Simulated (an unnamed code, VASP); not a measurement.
## H2CClF: VASP beside the unnamed code

One calculation is typed for both programs; each brings its own data sets. How far apart do they land? The cell is taken from a series of runs on this material, whose earlier steps may have relaxed, scaled, displaced or heated it; both programs get it as it stands.

Main program and level: unnamed code; plane waves, with VASP 6.6.1 beside it; PBEsol.

### Step 1. The starting structure

The structure is monoclinic, space group P2_1 (No. 4). The conventional cell has a = 4.918 Å, b = 4.063 Å, c = 6.629 Å, α = 90.00°, β = 108.21°, γ = 90.00°. Nearest to Cl lie 1 C at 1.75 Å. Nearest to F lie 1 C at 1.34 Å. C has 2 H at 1.05 to 1.07 Å and 1 F at 1.34 Å and 1 Cl at 1.75 Å nearest. Nearest to H lie 1 C at 1.05 Å. Nearest to H lie 1 C at 1.07 Å. Farther neighbours and most contacts between anions are not listed.

Structure file:

```cif
data_structure
_symmetry_space_group_name_H-M 'P 1'
_symmetry_Int_Tables_number 1
_cell_length_a 4.9181
_cell_length_b 4.0630
_cell_length_c 6.6294
_cell_angle_alpha 90.000
_cell_angle_beta 108.205
_cell_angle_gamma 90.000
_cell_volume 125.84
loop_
_atom_site_label
_atom_site_type_symbol
_atom_site_fract_x
_atom_site_fract_y
_atom_site_fract_z
_atom_site_occupancy
Cl1 Cl 0.83010 0.50610 0.63390 1
Cl2 Cl 0.16990 0.00610 0.36610 1
F3 F 0.73720 0.45750 0.98600 1
F4 F 0.26280 0.95750 0.01400 1
C5 C 0.64940 0.63980 0.80840 1
C6 C 0.35060 0.13980 0.19160 1
H7 H 0.42800 0.60600 0.73500 1
H8 H 0.57200 0.10600 0.26500 1
H9 H 0.70800 0.89110 0.85000 1
H10 H 0.29200 0.39110 0.15000 1
```

### Step 2. The unnamed code: single point, PBEsol, pair 1

The unnamed code runs on its default PAW (the set named soft_2) files.

A single point takes one fixed geometry, so differences don't come from the geometry; what else differs is listed under the comparison.

The input, input.yaml:

```yaml
crystal:
  lattice:
    - [4.9181100174, 0.0, 0.0]
    - [0.0, 4.0630293031, 0.0]
    - [-2.0711573507, 0.0, 6.2976086004]
  atoms:
    - { symbol: Cl, position: [0.8301, 0.5061, 0.6339] }
    - { symbol: Cl, position: [0.1699, 0.0061, 0.3661] }
    - { symbol: F, position: [0.7372, 0.4575, 0.986] }
    - { symbol: F, position: [0.2628, 0.9575, 0.014] }
    - { symbol: C, position: [0.6494, 0.6398, 0.8084] }
    - { symbol: C, position: [0.3506, 0.1398, 0.1916] }
    - { symbol: H, position: [0.428, 0.606, 0.735] }
    - { symbol: H, position: [0.572, 0.106, 0.265] }
    - { symbol: H, position: [0.708, 0.8911, 0.85] }
    - { symbol: H, position: [0.292, 0.3911, 0.15] }
kpoints:
  mp_grid: { grid: [5, 6, 4] }
scf:
  occupations: { method: fixed }
hamiltonian:
  xc: pbesol
  pseudopotentials: { kind: paw }
output:
  optics:
    e_range: [0, 14]
    de: 0.05
    sigma: 0.1
    nscf_kmesh: { grid: [6, 6, 4] }
    bands: { spectra_wanted_up_to: 14 }
```

Run with:

```bash
dft run input.yaml --threads 4 --pin off --max-ram 8192MiB --backend cpu --events-out ev --progress --plain --runs-dir out
```

Numbers of over 12 decimals in the logs are rounded to 6 here.

The program printed:

```text
Engine: dft, x86_64-unknown-linux-gnu
Pseudopotentials: kind: paw
Pseudopotential: Cl, paw, valence charge 7, recommended cutoff 420 eV (normal), Cl.paw
Pseudopotential: F, paw, valence charge 7, recommended cutoff 420 eV (normal), F.paw
Pseudopotential: C, paw, valence charge 4, recommended cutoff 420 eV (normal), C.paw
Pseudopotential: H, paw, valence charge 1, recommended cutoff 420 eV (normal), H.paw
Functional definition: PBEsol
  exchange = pbesol_x
  correlation = pbesol_c
Crystal: 10 atoms, lattice volume = 125.841 Å³
Basis set: ecut = 420 eV, 2463 PW (Γ)
Bands: 30, of which v1, the nominal top of the filled ones, is band 20 counted from 1 (19 counted from 0)
Symmetry: 2 space group operations
Space group: P21 (ITA 4), of the structure as read, at distance tolerance 5.0e-5 Å
k-points: 44 of 120 (time reversal used)
Non-local potential: Cl, projectors of the file, l = 0: 2, l = 1: 2, l = 2: 2
Non-local potential: F, projectors of the file, l = 0: 2, l = 1: 2, l = 2: 1
Non-local potential: C, projectors of the file, l = 0: 2, l = 1: 2, l = 2: 1
Non-local potential: H, projectors of the file, l = 0: 2, l = 1: 1
PAW form: soft (Blöchl's): semilocal exchange-correlation on the pseudo side does not see the compensation charge
PAW frozen core: Cl, regenerated for the run's functional, and the local potential with it (the file was generated under x = pbe(κ = 0.804, μ = 0.219515), c = pbe(β = 0.066725))
PAW frozen core: F, regenerated for the run's functional, and the local potential with it (the file was generated under x = pbe(κ = 0.804, μ = 0.219515), c = pbe(β = 0.066725))
PAW frozen core: C, regenerated for the run's functional, and the local potential with it (the file was generated under x = pbe(κ = 0.804, μ = 0.219515), c = pbe(β = 0.066725))
PAW one-centre angular grid: Cl, 110 points (default); XC on 64 Gauss nodes
PAW one-centre angular grid: F, 110 points (default); XC on 64 Gauss nodes
PAW one-centre angular grid: C, 110 points (default); XC on 64 Gauss nodes
PAW one-centre angular grid: H, 110 points (default); XC on 64 Gauss nodes
Initial density: superposition of atomic densities (neutral atoms: chi_scale 0, normalization atom), corrected by the library's trained network
Initial wavefunctions: pseudopotential atomic-orbital guess
Functional: x = pbesol(κ = 0.804, μ = 0.123457), c = pbesol(β = 0.046)
SCF iter   1: F=—  HF=-4278.809635 eV  |F-HF|=—  |Δ(HF+E_count)|=         —  Δρ=6.31e-3  dr2=2.81e-2  ethr=1.77e-3  ⟨swp⟩=5.0  Hψ=5205  notcnv=0  defer=351
preconditioner: auto → Resta (q_TF=auto, 2.254 Å⁻¹)  ε∞=2.9  [insulator: Δε(μ)=6.224 eV  Ē_g=14.310 eV  n_scr=26 (ndim 8)  ℏωp=19.9 eV  f_vac=0.089  ε∞_Penn≈2.9]
SCF iter   2: F=—  HF=-4278.805063 eV  |F-HF|=—  |Δ(HF+E_count)|=   4.57e-3  Δρ=2.16e-3  dr2=3.47e-3  ethr=7.02e-5  ⟨swp⟩=2.0  Hψ=2632  notcnv=0  defer=352
SCF iter   3: F=—  HF=-4278.805441 eV  |F-HF|=—  |Δ(HF+E_count)|=   3.78e-4  Δρ=1.01e-3  dr2=7.97e-4  ethr=8.68e-6  ⟨swp⟩=2.9  Hψ=1976  notcnv=0  defer=352
SCF iter   4: F=—  HF=-4278.805726 eV  |F-HF|=—  |Δ(HF+E_count)|=   2.85e-4  Δρ=1.36e-4  dr2=1.70e-5  ethr=1.99e-6  ⟨swp⟩=2.2  Hψ=1814  notcnv=0  defer=352
SCF iter   5: F=—  HF=-4278.805752 eV  |F-HF|=—  |Δ(HF+E_count)|=   2.53e-5  Δρ=4.04e-5  dr2=1.59e-6  ethr=4.25e-8  ⟨swp⟩=2.0  Hψ=1876  notcnv=0  defer=217
SCF iter   6: F=—  HF=-4278.805754 eV  |F-HF|=—  |Δ(HF+E_count)|=   2.49e-6  Δρ=8.56e-6  dr2=1.01e-7  ethr=3.96e-9  ⟨swp⟩=2.0  Hψ=1892  notcnv=0  defer=196
SCF iter   7: F=—  HF=-4278.805754 eV  |F-HF|=—  |Δ(HF+E_count)|=   1.62e-7  Δρ=2.89e-6  dr2=1.31e-8  ethr=2.52e-10  ⟨swp⟩=2.0  Hψ=1892  notcnv=0  defer=196
SCF iter   8: F=—  HF=-4278.805754 eV  |F-HF|=—  |Δ(HF+E_count)|=   6.70e-9  Δρ=8.30e-7  dr2=1.11e-9  ethr=3.26e-11  ⟨swp⟩=2.0  Hψ=1832  notcnv=0  defer=196
SCF iter   9: F=—  HF=-4278.805754 eV  |F-HF|=—  |Δ(HF+E_count)|=   1.10e-9  Δρ=1.68e-7  dr2=4.74e-11  ethr=2.77e-12  ⟨swp⟩=2.0  Hψ=1746  notcnv=0  defer=196
SCF iter  10: F=-4278.805754 eV  HF=-4278.805754 eV  |F-HF|=2.73e-12  |Δ(HF+E_count)|=  8.28e-11  Δρ=3.46e-8  dr2=1.96e-12  ethr=1.00e-12  ⟨swp⟩=9.9  Hψ=6067  notcnv=0
SCF 1 converged in 10 iterations: F = -4278.805754 eV  dr2 = 1.96e-12
  greatest PAW one-centre occupation: 0.931 electrons in one spin orbital (limit 2), on the F atom at site 3 (counted from 0), in its partial waves of l = 0
NSCF: frozen V_eff on 56 k-points
NSCF: frozen V_eff on 1 k-points
[...]
output.optics: what the bands over the 53 summed would add to eps1, eps2 and the energy-loss function is held between a lower and an upper bound (8 Lanczos steps). eps1, eps2 and their loss function (loss_summed_bands) are given on every row as the summed bands alone make them. Along an axis, on a row where the two bounds hold the loss function to about 1 % of the greater of itself and 0.5 % of |1/eps|, its cell (loss_completed) is given, with the completed eps1 and eps2 that it is formed of (a cell that is left empty reads nan in the table and null in the record). The two bounds hold it so along every axis on all 281 rows up to 14.000 eV. [rest of the remark cut]
SCF converged after 10 iterations
Free energy (F): -4278.805754 eV
Harris-Foulkes:  -4278.805754 eV  (|F-HF|=2.73e-12)
Internal energy: -4278.805754 eV  (E = F + TS)
E sigma→0 (E₀):  -4278.805754 eV
Fermi energy:    -0.182606 eV
--- Per-component energies (eV) ---
  E_band       = -292.481114
  E_kinetic    = 971.569073
  E_local      = -2728.726258  (includes V_loc(G=0)·N_el)
  E_nonlocal   = 267.797511
  E_hartree    = 973.184117
  E_xc         = -497.536581
  E_vxc        = -606.740685  (∫ρ·V_xc dr)
  E_paw        = -1863.988520  (= ΣΔE_a)
  E_vpaw       = -142.747614  (= ΣTr[D̂ρ^β])
  E_aug_tail   = -0.001354  (compensation charges beyond the density's cutoff)
  E_ewald      = -1401.387694
  E_core_change = 0.283951  (= ΣΔE_core)
  E_smearing   = -0.000000  (= −TS)
  E_closure    = 0.000000  (closes the sum)
  Σ components = -4278.805754   (vs F -4278.805754, Δ=0.00e0)
--- Band table (eV; the first three rows and the last of 44) ---
  k-point 0: bands = [... 16 lower, -1.0385, -0.9525, -0.9366, -0.4365, 6.3074, 6.6868, 7.0166, 8.3601, ... 6 higher]
  k-point 1: bands = [... 16 lower, -1.1064, -0.9191, -0.8615, -0.4498, 6.3389, 6.5877, 7.1286, 8.0636, ... 6 higher]
  k-point 2: bands = [... 16 lower, -1.1240, -0.9093, -0.8039, -0.4662, 6.4074, 6.4780, 7.2614, 7.7670, ... 6 higher]
  k-point 43: bands = [... 16 lower, -1.0468, -1.0468, -0.1958, -0.1958, 6.6202, 6.6202, 7.6096, 7.6096, ... 6 higher]
```

Wall time 81 s (4 threads of Intel Xeon at 2.50GHz (Skylake/Cascade Lake), shared host); peak memory 1.5 GiB.

### Step 3. VASP: single point, PBEsol, pair 1

The same cell, functional and mesh now go to VASP, with its own data sets.

Lines of VASP's logs that name or quote its potential files are left out.

The input, INCAR:

```
SYSTEM = H2CClF
PREC = Accurate
ENCUT = 520
EDIFF = 1E-06
NELM = 120
ISMEAR = 0
SIGMA = 0.01
LREAL = .FALSE.
ALGO = Normal
GGA = PS
NBANDS = 30
LORBIT = 11
LWAVE = .FALSE.
LCHARG = .FALSE.
ISIF = 2
LASPH = .TRUE.
GGA_COMPAT = .FALSE.
EFERMI = MIDGAP
KPAR = 2
```

The input, POSCAR:

```
H2CClF
1.0
    4.9181100174      0.0000000000      0.0000000000
    0.0000000000      4.0630293031      0.0000000000
   -2.0711573507      0.0000000000      6.2976086004
Cl F C H
2 2 2 4
Direct
    0.8301000000      0.5061000000      0.6339000000
    0.1699000000      0.0061000000      0.3661000000
    0.7372000000      0.4575000000      0.9860000000
    0.2628000000      0.9575000000      0.0140000000
    0.6494000000      0.6398000000      0.8084000000
    0.3506000000      0.1398000000      0.1916000000
    0.4280000000      0.6060000000      0.7350000000
    0.5720000000      0.1060000000      0.2650000000
    0.7080000000      0.8911000000      0.8500000000
    0.2920000000      0.3911000000      0.1500000000
```

The input, KPOINTS:

```
Automatic mesh
0
Gamma
5 6 4
0 0 0
```

Potentials, in the order of the species: Cl, F, C and H (PBE family, release 64).

Run with:

```bash
mpirun -np 2 vasp_std
```

The program printed:

```text
[banner, memory and clock lines left out]
running    2 mpi-ranks, on    1 nodes
 distrk:  each k-point on    1 cores,    2 groups
 distr:  one band on    1 cores,    1 groups

 POSCAR found type information on POSCAR ClF C H
 POSCAR found :  4 types and      10 ions
|                                                                             |
|               ----> ADVICE to this user running VASP <----                  |
|                                                                             |
|     You enforced a specific xc type in the INCAR file but a different       |
|     [... a line on the potential file left out ...]
|     I HOPE YOU KNOW WHAT YOU ARE DOING!                                     |
|                                                                             |

 LDA part: xc-table for (Slater+PW92), standard interpolation
 POSCAR, INCAR and KPOINTS ok, starting setup
 FFT: planning ... GRIDC
 FFT: planning ... GRID_SOFT
 FFT: planning ... GRID
 WAVECAR not read
 entering main loop
       N       E                     dE             d eps       ncg     rms          rms(c)
DAV:   1     0.234098149944E+03    0.23410E+03   -0.19738E+04  2648   0.118E+03
DAV:   2    -0.310334340321E+02   -0.26513E+03   -0.25784E+03  3316   0.260E+02
DAV:   3    -0.485280997626E+02   -0.17495E+02   -0.17414E+02  3456   0.725E+01
DAV:   4    -0.487176353109E+02   -0.18954E+00   -0.18936E+00  3412   0.861E+00
DAV:   5    -0.487204147046E+02   -0.27794E-02   -0.27791E-02  3454   0.998E-01    0.174E+01
DAV:   6    -0.466575119225E+02    0.20629E+01   -0.21688E+00  3370   0.107E+01    0.838E+00
DAV:   7    -0.462256389935E+02    0.43187E+00   -0.10881E+00  3478   0.668E+00    0.346E+00
DAV:   8    -0.462105191285E+02    0.15120E-01   -0.12916E-01  3300   0.244E+00    0.150E+00
DAV:   9    -0.462114861148E+02   -0.96699E-03   -0.98143E-03  3416   0.696E-01    0.293E-01
DAV:  10    -0.462120698006E+02   -0.58369E-03   -0.20203E-03  3432   0.284E-01    0.793E-02
DAV:  11    -0.462121875783E+02   -0.11778E-03   -0.36569E-04  3114   0.141E-01    0.420E-02
DAV:  12    -0.462121905969E+02   -0.30187E-05   -0.47574E-05  3456   0.566E-02    0.172E-02
DAV:  13    -0.462122216527E+02   -0.31056E-04   -0.37754E-05  2850   0.371E-02    0.581E-03
DAV:  14    -0.462122228056E+02   -0.11530E-05   -0.13576E-06  2816   0.103E-02    0.258E-03
DAV:  15    -0.462122237398E+02   -0.93419E-06   -0.13943E-06  2198   0.834E-03
   1 F= -.46212224E+02 E0= -.46212224E+02  d E =0.000000E+00
```

From OUTCAR (step 3):

```text
ion  position               nearest neighbor table
   1  0.830  0.506  0.634-   5 1.75
   2  0.170  0.006  0.366-   6 1.75
   3  0.737  0.458  0.986-   5 1.34
   4  0.263  0.958  0.014-   6 1.34
   5  0.649  0.640  0.808-   7 1.05   9 1.07   3 1.34   1 1.75
   6  0.351  0.140  0.192-   8 1.05  10 1.07   4 1.34   2 1.75
   7  0.428  0.606  0.735-   5 1.05
   8  0.572  0.106  0.265-   6 1.05
   9  0.708  0.891  0.850-   5 1.07
  10  0.292  0.391  0.150-   6 1.07

  LATTYP: Found a simple monoclinic cell.
 ALAT       =     4.9181100174
 B/A-ratio  =     0.8261363184
 C/A-ratio  =     1.3479663785
 COS(beta)  =    -0.3124178180

 Subroutine GETGRP returns: Found  2 space group operations
 (whereof  1 operations were pure point group operations)

The static configuration has the point symmetry C_1 .
 The point group associated with its full space group is C_2 .

 Found     44 irreducible k-points:

   k-points           NKPTS =     44   k-points in BZ     NKDIM =     44   number of bands    NBANDS=     30

   dimension x,y,z NGX =    40 NGY =   30 NGZ =   50
   dimension x,y,z NGXF=    80 NGYF=   60 NGZF=  100

   ENCUT  =  520.0 eV  38.22 Ry    6.18 a.u.   9.14  7.55 12.33*2*pi/ulx,y,z

   NELECT =      40.0000    total number of electrons

 k-points in reciprocal lattice and weights: Automatic mesh
   0.00000000  0.00000000  0.00000000       0.008
   0.20000000  0.00000000 -0.00000000       0.017
   0.40000000  0.00000000 -0.00000000       0.017
   0.00000000  0.16666667  0.00000000       0.017
   0.20000000  0.16666667 -0.00000000       0.033
   0.40000000  0.16666667 -0.00000000       0.033
   0.00000000  0.33333333  0.00000000       0.017
   0.20000000  0.33333333 -0.00000000       0.033
   0.40000000  0.33333333 -0.00000000       0.033
[...]
0.20000000  0.50000000  0.50000000       0.017
   0.40000000  0.50000000  0.50000000       0.017

 average (electrostatic) potential at core
       1 -95.5049       2 -95.5049       3 -80.3807       4 -80.3807       5 -55.9903
       6 -55.9903       7 -36.9449       8 -36.9449       9 -36.6998      10 -36.6998

 E-fermi :   1.6841

 k-point     1 :       0.0000    0.0000    0.0000
  band No.  band energies     occupation
    ...
     16      -3.4842      2.00000
     17      -2.3258      2.00000
     18      -2.2394      2.00000
     19      -2.2255      2.00000
     20      -1.7250      2.00000
     21       5.0735      0.00000
     22       5.4616      0.00000
     23       5.7415      0.00000
     24       7.0942      0.00000
     25       7.1860      0.00000
    ...

 k-point     2 :       0.2000    0.0000   -0.0000
  band No.  band energies     occupation
    ...
     16      -3.4281      2.00000
     17      -2.2562      2.00000
     18      -2.1940      2.00000
     19      -2.0035      2.00000
     20      -1.6845      2.00000
     21       5.0176      0.00000
     22       5.2227      0.00000
     23       6.1163      0.00000
     24       6.6665      0.00000
     25       7.3056      0.00000
    ...

 k-point     3 :       0.4000    0.0000   -0.0000
  band No.  band energies     occupation
    ...
     16      -3.3410      2.00000
     17      -2.2169      2.00000
     18      -2.0936      2.00000
     19      -1.7023      2.00000
     20      -1.5236      2.00000
     21       4.8349      0.00000
     22       5.4381      0.00000
     23       5.7540      0.00000
     24       6.7702      0.00000
     25       7.3952      0.00000
    ...

  Total        4.1196268      3.9106860      5.5444387      0.0000000      0.0000000      0.5301044
  in kB       52.4498922     49.7897179     70.5901837      0.0000000      0.0000000      6.7491358
  external PRESSURE =      57.6099313 kB  Pullay stress =       0.0000000 kB

  energy-cutoff  :      520.00
  volume of cell :      125.84
      direct lattice vectors                 reciprocal lattice vectors
     4.918110017  0.000000000  0.000000000     0.203330140  0.000000000  0.066871211
     0.000000000  4.063029303  0.000000000     0.000000000  0.246121779  0.000000000
    -2.071157351  0.000000000  6.297608600     0.000000000  0.000000000  0.158790434

 POSITION                                       TOTAL-FORCE (eV/Angst)
 -----------------------------------------------------------------------------------
      2.76962      2.05630      3.99205         0.367476     -0.104642     -0.484219
      0.07734      0.02478      2.30555        -0.367476     -0.104642      0.484219
      1.58347      1.85884      6.20944        -0.035777     -0.979479      1.472513
      1.26348      3.89035      0.08817         0.035777     -0.979479     -1.472513
      1.51950      2.59953      5.09099         1.025078      0.356761     -0.314663
      1.32746      0.56801      1.20662        -1.025078      0.356761      0.314663
      0.58265      2.46220      4.62874        -1.475786     -0.190599     -0.801981
      2.26430      0.43068      1.66887         1.475786     -0.190599      0.801981
      1.72154      3.62057      5.35297         0.155197      0.917959      0.062044
      1.12541      1.58905      0.94464        -0.155197      0.917959     -0.062044
 -----------------------------------------------------------------------------------
    total drift:                                0.000000     -0.000059     -0.000001

  FREE ENERGIE OF THE ION-ELECTRON SYSTEM (eV)
  ---------------------------------------------------
  free  energy   TOTEN  =       -46.2122237398 eV

  energy  without entropy=      -46.2122237398  energy(sigma->0) =      -46.21222374

 total charge
# of ion       s       p       d       tot
------------------------------------------
    1        1.594   3.516   0.000   5.111
    2        1.594   3.516   0.000   5.111
    3        1.746   4.388   0.000   6.134
    4        1.746   4.388   0.000   6.134
    5        0.846   1.688   0.000   2.534
    6        0.846   1.688   0.000   2.534
    7        0.677   0.057   0.000   0.734
    8        0.677   0.057   0.000   0.734
    9        0.660   0.052   0.000   0.712
   10        0.660   0.052   0.000   0.712
--------------------------------------------------
tot         11.048  19.403   0.000  30.451

[... 3 further parts left out ...]
```

The run ends at a pressure of 5.76 GPa, with forces up to 1.8 eV/Å.

### Step 4. Differences

Known differences besides the potentials themselves: fixed occupations in the unnamed code, narrow Gaussian smearing in VASP; the cutoff is 420 eV in the unnamed code and 520 eV in VASP; the unnamed code makes its cores anew for this functional, VASP keeps those of its PBE data sets. Total energies have different zeros and are not compared.

The two programs side by side:

| quantity | unnamed code | VASP | difference |
| --- | --- | --- | --- |
| gap on the k mesh (eV) | 6.253 | 6.302 | -0.049 |

A gap on the mesh is an upper bound, since the band edges may lie between its points.

### Step 5. The unnamed code: single point, PBEsol, pair 2

A single point takes one fixed geometry, so differences don't come from the geometry; what else differs is listed under the comparison. The cell compared in this pair holds 128.52 Å³, against 125.84 Å³ for the pair before.

The cell is taken from a series of runs on this material, whose earlier steps may have relaxed, scaled, displaced or heated it; both programs get it as it stands.

input.yaml, as its differences from that of step 2:

```diff
@@ -2,5 +2,5 @@
   lattice:
-    - [4.9181100174, 0.0, 0.0]
-    - [0.0, 4.0630293031, 0.0]
-    - [-2.0711573507, 0.0, 6.2976086004]
+    - [4.9527457362, 0.0, 0.0]
+    - [0.0, 4.0916431283, 0.0]
+    - [-2.0857434464, 0.0, 6.341959418]
   atoms:
```

Run with:

```bash
dft run input.yaml --threads 4 --pin off --max-ram 8192MiB --backend cpu --events-out ev --progress --plain --runs-dir out
```

The program printed:

```text
[...]
Crystal: 10 atoms, lattice volume = 128.519 Å³
Basis set: ecut = 420 eV, 2513 PW (Γ)
Bands: 30, of which v1, the nominal top of the filled ones, is band 20 counted from 1 (19 counted from 0)
Symmetry: 2 space group operations
[...]
k-points: 44 of 120 (time reversal used)
[...]
--- Band table (eV; the first three rows and the last of 44) ---
  k-point 0: bands = [... 16 lower, -1.1802, -1.0925, -1.0783, -0.5943, 6.0661, 6.4367, 6.7779, 8.0967, ... 6 higher]
  k-point 1: bands = [... 16 lower, -1.2457, -1.0615, -1.0060, -0.6074, 6.0965, 6.3353, 6.8947, 7.8175, ... 6 higher]
  k-point 2: bands = [... 16 lower, -1.2644, -1.0542, -0.9481, -0.6238, 6.1743, 6.2111, 7.0371, 7.5320, ... 6 higher]
  k-point 43: bands = [... 16 lower, -1.1895, -1.1895, -0.3663, -0.3663, 6.3556, 6.3556, 7.3980, 7.3980, ... 6 higher]
[key lines of the parts left out:]
SCF converged after 10 iterations
Free energy (F): -4278.884795 eV
Fermi energy:    -0.353955 eV
```

It took 79 s on 4 threads of Intel Xeon at 2.50GHz (Skylake/Cascade Lake), shared host; peak memory 1.5 GiB.

(Continued in part 2 of 2.)

[Lines on the potential files, build, host, timing and source positions are cut from VASP's logs without a mark.]

[Logs are printed without paths, hosts, clocks, repeated set-up lines and the standing remarks that a program may print on its own settings, such as how far it seeks lower states.]

[Hosts, paths, dates, database ids (printed as entryN), source tags and the programs' standing remarks are cut or masked in the printed files.]

[VASP runs that did not converge can be left out without a line of their own.]
